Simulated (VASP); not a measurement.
# GaN (P2_1) in VASP: a series of runs

GaN is run at these levels: PBE; tasks: single point.

Everything below comes from runs of VASP 6.6.1. Logs are shortened: lines on timing, memory, paths and dates and some standing lists are left out, and cuts for length are marked.

## 1. The cell of the first run

The typed cell holds 4 atoms: a = 3.025 Å, b = 3.218 Å, c = 5.290 Å, α = 90.00°, β = 90.00°, γ = 118.13°.

## 2. Single point, PBE (uniaxial strain along a: -6.0 %, then relaxed in part)

File INCAR:

```
SYSTEM = GaN
PREC = Accurate
ENCUT = 520
EDIFF = 1E-7
ISMEAR = 0
SIGMA = 0.02
LREAL = .False.
LASPH = .True.
NELM = 80
ALGO = Normal
ISIF = 2
LWAVE = .False.
LCHARG = .False.
GGA = PE
NBANDS = 26
```

File KPOINTS:

```
regular mesh
0
Gamma
  12 12 6
  0 0 0
```

File POSCAR:

```
GaN
1.0
    3.0252675935     -0.0024296315      0.0000000000
   -1.5149058014      2.8387275098      0.0000000000
    0.0000000000      0.0000000000      5.2901469944
Ga N
2 2
Direct
    0.6639917899      0.3281468696      0.5017291711
    0.3360082101      0.6718531304      1.0017291711
    0.6590317422      0.3187563592      0.8732708289
    0.3409682578      0.6812436408      0.3732708289
```

Potentials or basis: VASP PAW PBE potentials, release 64 (Ga_d, N).

Started as:

```bash
$ cat potpaw_PBE.64/Ga_d/POTCAR potpaw_PBE.64/N/POTCAR > POTCAR
$ mpirun -np 1 vasp_std > vasp.out
```

OUTCAR:

```text
SYSTEM = GaN
   PREC = Accurate
   ENCUT = 520
   EDIFF = 1E-7
   ISMEAR = 0
   LREAL = .False.
   LASPH = .True.
   NELM = 80
   ISIF = 2
   GGA = PE

 ion  position               nearest neighbor table
   1  0.664  0.328  0.502-   4 1.94   4 1.94   4 1.96   3 1.97
   2  0.336  0.672  0.002-   3 1.94   3 1.94   3 1.96   4 1.97
   3  0.659  0.319  0.873-   2 1.94   2 1.94   2 1.96   1 1.97
   4  0.341  0.681  0.373-   1 1.94   1 1.94   1 1.96   2 1.97

  LATTYP: Found a simple monoclinic cell.
 ALAT       =     3.0252685691
 B/A-ratio  =     1.7486536727
 C/A-ratio  =     1.0621783983
 COS(beta)  =    -0.4693144978

  Lattice vectors:

 A1 = (   3.0252675935,  -0.0024296315,   0.0000000000)
 A2 = (   0.0000000000,   0.0000000000,   5.2901469944)
 A3 = (  -1.5103617921,  -2.8362978783,   0.0000000000)

Analysis of symmetry for initial positions (statically):
=====================================================================
 Subroutine PRICEL returns:
 Original cell was already a primitive cell.

 Routine SETGRP: Setting up the symmetry group for a
 simple monoclinic supercell.

 Subroutine GETGRP returns: Found  2 space group operations
 (whereof  1 operations were pure point group operations)
 out of a pool of  4 trial point group operations.

The static configuration has the point symmetry C_1 .
 The point group associated with its full space group is C_2 .

Analysis of symmetry for dynamics (positions and initial velocities):
=====================================================================
 Subroutine PRICEL returns:
 Original cell was already a primitive cell.

 Routine SETGRP: Setting up the symmetry group for a
 simple monoclinic supercell.

 Subroutine GETGRP returns: Found  2 space group operations
 (whereof  1 operations were pure point group operations)
 out of a pool of  4 trial point group operations.

The dynamic configuration has the point symmetry C_1 .
 The point group associated with its full space group is C_2 .

 Subroutine INISYM returns: Found  2 space group operations
 (whereof  1 operations are pure point group operations),
 and found     1 'primitive' translations

----------------------------------------------------------------------------------------

                                     Primitive cell

  volume of cell :      45.4118

  direct lattice vectors                    reciprocal lattice vectors
     3.025267594 -0.002429631  0.000000000     0.330691002  0.176475451  0.000000000
    -1.514905801  2.838727510  0.000000000     0.000283034  0.352421557  0.000000000
     0.000000000  0.000000000  5.290146994     0.000000000  0.000000000  0.189030664

  length of vectors
     3.025268569  3.217656517  5.290146994     0.374833461  0.352421671  0.189030664

  position of ions in fractional coordinates (direct lattice)
     0.663991790  0.328146870  0.501729171
     0.336008210  0.671853130  0.001729171
     0.659031742  0.318756359  0.873270829
     0.340968258  0.681243641  0.373270829

  ion indices of the primitive-cell ions
   primitive index   ion index
                 1           1
                 2           2
                 3           3
                 4           4

----------------------------------------------------------------------------------------

 KPOINTS: regular mesh

Automatic generation of k-mesh.
 Grid dimensions read from file:
 generate k-points for:   12   12    6

 Generating k-lattice:

  Cartesian coordinates                     Fractional coordinates (reciprocal lattice)
     0.027557583  0.014706288  0.000000000     0.083333333  0.000000000  0.000000000
     0.000023586  0.029368463  0.000000000     0.000000000  0.083333333  0.000000000
     0.000000000  0.000000000  0.031505111     0.000000000  0.000000000  0.166666667

  Length of vectors
     0.031236122  0.029368473  0.031505111

  Shift w.r.t. Gamma in fractional coordinates (k-lattice)
     0.000000000  0.000000000  0.000000000

 Subroutine IBZKPT returns following result:
 ===========================================

 Found    296 irreducible k-points:

 Following reciprocal coordinates:
            Coordinates               Weight
  0.000000  0.000000  0.000000      1.000000
  0.083333  0.000000  0.000000      2.000000
  0.166667  0.000000  0.000000      2.000000
  0.250000  0.000000  0.000000      2.000000
  0.333333  0.000000  0.000000      2.000000
  0.416667  0.000000  0.000000      2.000000
[... 16 lines left out ...]
  0.250000  0.166667  0.000000      2.000000
  0.333333  0.166667  0.000000      2.000000
 [... further k-points ...]
   k-points           NKPTS =    296   k-points in BZ     NKDIM =    296   number of bands    NBANDS=     26
   number of dos      NEDOS =    301   number of ions     NIONS =      4
   total plane-waves  NPLWV =  23040
   dimension x,y,z NGX =    24 NGY =   24 NGZ =   40
   dimension x,y,z NGXF=    48 NGYF=   48 NGZF=   80
   ions per type =               2   2
   NGX,Y,Z   is equivalent  to a cutoff of  13.19, 12.40, 12.57 a.u.
   NGXF,Y,Z  is equivalent  to a cutoff of  26.38, 24.80, 25.14 a.u.
 SYSTEM =  GaN
   PREC   = accura    normal or accurate (medium, high low for compatibility)
   ISTART =      0    job   : 0-new  1-cont  2-samecut
   ICHARG =      2    charge: 1-file 2-atom 10-const
   ISPIN  =      1    spin polarized calculation?
   LNONCOLLINEAR =      F non collinear calculations
   LSORBIT =      F    spin-orbit coupling
   LASPH  =      T    aspherical Exc in radial PAW
   ENCUT  =  520.0 eV  38.22 Ry    6.18 a.u.   5.62  5.98  9.84*2*pi/ulx,y,z
   NELM   =     80;   NELMIN=  2; NELMDL= -5     # of ELM steps
   EDIFF  = 0.1E-06   stopping-criterion for ELM
   LREAL  =      F    real-space projection
   EDIFFG = 0.1E-05   stopping-criterion for IOM
   NSW    =      0    number of steps for IOM
   IBRION =     -1    ionic relax: 0-MD 1-quasi-New 2-CG
   NFREE  =      0    steps in history (QN), initial steepest desc. (CG)
   ISIF   =      2    stress and relaxation
   ISYM   =      2    0-nonsym 1-usesym 2-fastsym
   POTIM  = 0.5000    time-step for ionic-motion
   TEBEG  =    0.0;   TEEND  =   0.0 temperature during run
   PSTRESS=    0.0 pullay stress
   NELECT =      36.0000    total number of electrons
   NUPDOWN=      -1.0000    fix difference up-down
   EMIN   =  10.00;   EMAX   =-10.00  energy-range for DOS
   EFERMI =   0.00;   METHOD = LEGACY
   ISMEAR =     0;   SIGMA  =   0.02  broadening in eV -4-tet -1-fermi 0-gaus
   EFERMI_NEDOS =   21; number of points for ismear=-14 and -15
   IALGO  =     38    algorithm
   IMIX   =      4    mixing-type and parameters
     AMIX     =   0.40;   BMIX     =  1.00
     AMIX_MAG =   1.60;   BMIX_MAG =  1.00
  volume/ion in A,a.u.               =      11.35        76.61
  Fermi-wavevector in a.u.,A,eV,Ry     =   1.515140  2.863199 31.234186  2.295648
  Thomas-Fermi vector in A             =   2.624703
   LORBIT       =      0    0 simple, 1 ext, 2 COOP (PROOUT), +10 PAW based schemes
   GGA     = PE    functional components
   LHFCALC =     F    Hartree Fock is set to
   AEXX    =    0.0000 exact exchange contribution
   IVDW    =     0    specifies the selected vdW correction
   LEPSILON=     F    determine dielectric tensor
   LRPA    =     F    only Hartree local field effects (RPA)
 non-spin polarized calculation
 Gauss-broadening in eV      SIGMA  =   0.02
  energy-cutoff  :      520.00
  volume of cell :       45.41
 maximum number of plane-waves:      1244
   NGX = 11   NGY = 11   NGZ = 19

 number of electron      35.9999997 magnetization

 Free energy of the ion-electron system (eV)
  ---------------------------------------------------
  ext. energy  EPLUGINS =         0.00000000
  ---------------------------------------------------
  free energy    TOTEN  =       -24.16525684 eV

  energy without entropy =      -24.16525684  energy(sigma->0) =      -24.16525684

 E-fermi :   5.8628     XC(G=0): -11.7116

 val. band max:        5.7292239087   @ k =   0.0000   0.0000   0.0000
 cond. band min:       7.2017937289   @ k =   0.0000   0.0000   0.0000
 fundamental gap:      1.4725698203
 Fermi energy:         5.8627814135

 k-point     1 :       0.0000    0.0000    0.0000
  band No.  band energies     occupation
      1     -10.6332      2.00000
      2      -9.7167      2.00000
      3      -8.1029      2.00000
      4      -8.1000      2.00000
      5      -8.0278      2.00000
      6      -8.0258      2.00000
[... 18 lines left out ...]
     25      17.2278      0.00000
     26      17.6983      0.00000

 k-point     2 :       0.0833    0.0000    0.0000
  band No.  band energies     occupation
      1     -10.5581      2.00000
      2      -9.6948      2.00000
      3      -8.0898      2.00000
      4      -8.0829      2.00000
      5      -8.0238      2.00000
      6      -8.0033      2.00000
[... 18 lines left out ...]
     25      17.1782      0.00000
     26      17.4536      0.00000

 k-point     3 :       0.1667    0.0000    0.0000
  band No.  band energies     occupation
      1     -10.3545      2.00000
      2      -9.6415      2.00000
      3      -8.0522      2.00000
      4      -8.0441      2.00000
      5      -7.9960      2.00000
      6      -7.9486      2.00000
[... 18 lines left out ...]
     25      16.8601      0.00000
     26      17.7758      0.00000

 k-point     4 :       0.2500    0.0000    0.0000
  band No.  band energies     occupation
      1     -10.0892      2.00000
      2      -9.5837      2.00000
      3      -8.0156      2.00000
      4      -8.0108      2.00000
      5      -7.9570      2.00000
      6      -7.9025      2.00000
[... 18 lines left out ...]
     25      17.0338      0.00000
     26      17.8153      0.00000
[... 496 lines left out ...]
      1     -10.0059      2.00000
      2      -9.5749      2.00000
      3      -8.0126      2.00000
      4      -8.0062      2.00000
      5      -7.9279      2.00000
      6      -7.8937      2.00000
[... 18 lines left out ...]
     25      16.6998      0.00000
     26      18.2901      0.00000

 k-point    23 :       0.2500    0.1667    0.0000
  band No.  band energies     occupation
      1      -9.8071      2.00000
      2      -9.5425      2.00000
      3      -8.0237      2.00000
      4      -7.9658      2.00000
      5      -7.9064      2.00000
      6      -7.8621      2.00000
[... 18 lines left out ...]
     25      17.0084      0.00000
     26      18.7427      0.00000

 k-point    24 :       0.3333    0.1667    0.0000
  band No.  band energies     occupation
      1      -9.6803      2.00000
      2      -9.5256      2.00000
      3      -8.0389      2.00000
      4      -7.9526      2.00000
      5      -7.8758      2.00000
      6      -7.8559      2.00000
[... 18 lines left out ...]
     25      18.0352      0.00000
     26      18.4052      0.00000

 [... further k-points ...]
[... 5 lines left out ...]
  --------------------------------------------------------------------------------------
  -------------------------------------------------------------------------------------
  Total        5.3133831      0.0320981      0.0164244      0.0399751      0.0000000      0.0000000
  in kB      187.4617396      1.1324551      0.5794702      1.4103644      0.0000000      0.0000000
  external PRESSURE =      63.0578883 kB  Pullay stress =       0.0000000 kB

 VOLUME and BASIS-vectors are now :
 -----------------------------------------------------------------------------
  energy-cutoff  :      520.00
  volume of cell :       45.41
      direct lattice vectors                 reciprocal lattice vectors
     3.025267594 -0.002429631  0.000000000     0.330691002  0.176475451  0.000000000
    -1.514905801  2.838727510  0.000000000     0.000283034  0.352421557  0.000000000
     0.000000000  0.000000000  5.290146994     0.000000000  0.000000000  0.189030664

 POSITION                                       TOTAL-FORCE (eV/Angst)
 -----------------------------------------------------------------------------------
      1.51164      0.92991      2.65422         0.000014      0.001422     -0.001544
     -0.00128      1.90639      0.00915        -0.000014     -0.001422     -0.001544
      1.51086      0.90326      4.61973         0.000035      0.000543      0.001544
     -0.00050      1.93304      1.97466        -0.000035     -0.000543      0.001544
 -----------------------------------------------------------------------------------
    total drift:                               -0.000001     -0.000000     -0.001425

  FREE ENERGIE OF THE ION-ELECTRON SYSTEM (eV)
  ---------------------------------------------------
  free  energy   TOTEN  =       -24.1652568380 eV

  energy  without entropy=      -24.1652568380  energy(sigma->0) =      -24.16525684
```

Wall time 3.2 min (1 thread of Intel Xeon Platinum 8488C (Sapphire Rapids), shared host); peak memory 0.38 GiB.

Results:

| Item | Value |
| --- | --- |
| Free energy | -24.1653 eV |
| Pressure | 6.3 GPa |
| Band gap on the k mesh | 1.47 eV, direct |

Forces on the atoms (eV/Å):
```
Ga   0.000  0.001 -0.002
Ga   0.000 -0.001 -0.002
N    0.000  0.001  0.002
N    0.000 -0.001  0.002
```

Caveat: the cell differs from its parent crystal (uniaxial strain along a: -6.0 %, then relaxed in part).

[end of part 1 of 2]
